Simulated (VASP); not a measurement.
# Settings for MoS₂: band structure

MoS₂, sheet, 3 atoms in the cell. PBE; PAW potentials S, Mo_sv (PBE set). VASP 6.6.1.

Wanted: band energies at the path's corners within 0.1 eV; gap on the path within 0.05 eV.

What the run is for: bands; Accuracy asked: screening; Route: KPOINTS_OPT.

Band energies at the path's corners: counted from the valence top.

POSCAR:
```
MoS2
1.0
    3.1599999999      0.0000000000      0.0000000000
    1.5800000000      2.7366402759      0.0000000000
    0.0000000000      0.0000000000     19.0811500000
S Mo
2 1
Direct
    0.0000000000      0.0000000000      0.4192619418
    0.0000000000      0.0000000000      0.5807380582
    0.6666666667      0.6666666667      0.5001611538
```

The series start from Plane-wave cutoff (eV): 300; k-point mesh: 7 × 7 × 1; k points a path segment: 12; Electronic threshold (eV): 1e-6; Aspherical gradient terms in the spheres (LASPH): yes; Highest l that the mixer handles (LMAXMIX): 4. Each series keeps the choices made before it, and each single choice may use up half of a tolerance.

## Plane-wave cutoff (eV)

| Plane-wave cutoff (eV) | Band energies at the path's corners, largest deviation (eV) | Gap on the path (eV) | Time (s) |
|---|---|---|---|
| 210 | 0.02 | 1.654 | 56 |
| 260 | 0.01 | 1.658 | 98 |
| 300 | 0.00 | 1.661 | 106 |
| 340 | 0.00 | 1.661 | 147 |
| 420 | 0.00 | 1.661 | 203 |
| 520 (reference) | 0.00 | 1.661 | 209 |

## k-point mesh

| k-point mesh | Band energies at the path's corners, largest deviation (eV) | Gap on the path (eV) | Time (s) |
|---|---|---|---|
| 3 × 3 × 1 | 0.09 | 1.673 | 45 |
| 4 × 4 × 1 | 0.01 | 1.660 | 47 |
| 5 × 5 × 1 | 0.00 | 1.653 | 48 |
| 7 × 7 × 1 | 0.00 | 1.654 | 56 |
| 8 × 8 × 1 | 0.00 | 1.654 | 55 |
| 10 × 10 × 1 | 0.00 | 1.654 | 60 |
| 13 × 13 × 1 (reference) | 0.00 | 1.654 | 68 |

## k points a path segment

| k points a path segment | Band energies at the path's corners, largest deviation (eV) | Gap on the path (eV) | Time (s) |
|---|---|---|---|
| 5 | 0.00 | 1.660 | 26 |
| 8 | 0.00 | 1.660 | 43 |
| 12 | 0.00 | 1.660 | 47 |
| 20 | 0.00 | 1.658 | 86 |
| 32 (reference) | 0.00 | 1.658 | 126 |

## Electronic threshold (eV)

| Electronic threshold (eV) | Band energies at the path's corners, largest deviation (eV) | Gap on the path (eV) | Time (s) |
|---|---|---|---|
| 0.001 | 0.01 | 1.655 | 19 |
| 0.0001 | 0.00 | 1.658 | 19 |
| 1e-5 | 0.00 | 1.660 | 22 |
| 1e-6 | 0.00 | 1.660 | 26 |
| 1e-7 (reference) | 0.00 | 1.660 | 26 |

## Aspherical gradient terms in the spheres (LASPH)

| Aspherical gradient terms in the spheres (LASPH) | Band energies at the path's corners, largest deviation (eV) | Gap on the path (eV) | Time (s) |
|---|---|---|---|
| yes | 0.00 | 1.655 | 19 |
| no | 0.01 | 1.653 | 15 |

## Highest l that the mixer handles (LMAXMIX)

| Highest l that the mixer handles (LMAXMIX) | Band energies at the path's corners, largest deviation (eV) | Gap on the path (eV) | Time (s) |
|---|---|---|---|
| 4 | 0.00 | 1.655 | 19 |
| 2 | 0.00 | 1.655 | 17 |
| 6 | 0.00 | 1.655 | 17 |

## Question

The rows run from the loosest to the tightest (no order: aspherical gradient terms in the spheres, highest l that the mixer handles). For each series: choose the loosest value from which every tighter one stays within half of the tolerance; where there is no order, keep the first row unless others stay within half of the tolerance and take at least 30 % less time, and then take the fastest.

## Answer

- Plane-wave cutoff (eV): 210
- k-point mesh: 4 × 4 × 1
- k points a path segment: 5
- Electronic threshold (eV): 0.001
- Aspherical gradient terms in the spheres (LASPH): yes
- Highest l that the mixer handles (LMAXMIX): 4

## All choices together

| Input | Band energies at the path's corners, largest deviation (eV) | Gap on the path (eV) | Time (s) |
|---|---|---|---|
| the program's defaults (naive) | 0.01 | 1.652 | 28 |
| chosen settings | 0.02 | 1.655 | 19 |
| reference settings throughout | 0.00 | 1.662 | 607 |

The tolerance is met.

## The input

INCAR:
```
SYSTEM = MoS2
GGA      = PE             ! functional
LDIPOL   = .True.       
IDIPOL   = 3            
DIPOL    = 0.5 0.5 0.500
ISMEAR   = 0              ! smearing method
SIGMA    = 0.03           ! smearing width, eV
LWAVE    = .False.        ! write WAVECAR
LCHARG   = .False.        ! write CHGCAR
NBANDS   = 26             ! bands
PREC     = Accurate       ! precision mode
LASPH    = .True.         ! aspherical terms in the spheres
LREAL    = .False.        ! projectors in reciprocal space
ALGO     = Normal         ! electronic algorithm
EDIFF    = 0.001          ! SCF threshold, eV
NELM     = 120            ! most SCF steps
GGA_COMPAT= .False.      
ENCUT    = 210            ! plane-wave cutoff, eV
EFERMI   = MIDGAP       
LMAXMIX  = 4              ! l up to which the mixer works
NELMDL   = -8            
```

KPOINTS:
```
Automatic mesh
0
Gamma
  4 4 1
  0 0 0
```

KPOINTS_OPT:
```
path GMKGALHA,LM,KH
5
line-mode
reciprocal
 0.0000000000  0.0000000000  0.0000000000  G
 0.5000000000  0.0000000000  0.0000000000  M

 0.5000000000  0.0000000000  0.0000000000  M
 0.3333333333 -0.3333333333  0.0000000000  K

 0.3333333333 -0.3333333333  0.0000000000  K
 0.0000000000  0.0000000000  0.0000000000  G

 0.0000000000  0.0000000000  0.0000000000  G
 0.0000000000  0.0000000000 -0.5000000000  A

 0.0000000000  0.0000000000 -0.5000000000  A
 0.5000000000  0.0000000000 -0.5000000000  L

 0.5000000000  0.0000000000 -0.5000000000  L
 0.3333333333 -0.3333333333 -0.5000000000  H

 0.3333333333 -0.3333333333 -0.5000000000  H
 0.0000000000  0.0000000000 -0.5000000000  A

 0.5000000000  0.0000000000 -0.5000000000  L
 0.5000000000  0.0000000000  0.0000000000  M

 0.3333333333 -0.3333333333  0.0000000000  K
 0.3333333333 -0.3333333333 -0.5000000000  H
```

Commands:
```
cat potpaw_PBE.64/S/POTCAR potpaw_PBE.64/Mo_sv/POTCAR > POTCAR
mpirun -np 1 vasp_std > vasp.out
```

The naive input happens to agree within the tolerance here, in 28 s.

Limits: PBE gaps are mostly well below measured ones.

The chosen input took VASP 6.6.1 19 s on 1 core (Intel Xeon Platinum 8259CL @ 2.50GHz (Skylake/Cascade Lake)), a shared host.

## An input that fails: fixed density asked without a density file (and a path of k points in place of the mesh)

VASP's message: ERROR: charge density could not be read from file CHGCAR for ICHARG>10.

Changes against the starting input:
```
- NELM = 120
+ NELM = 98
+ ICHARG = 11
```
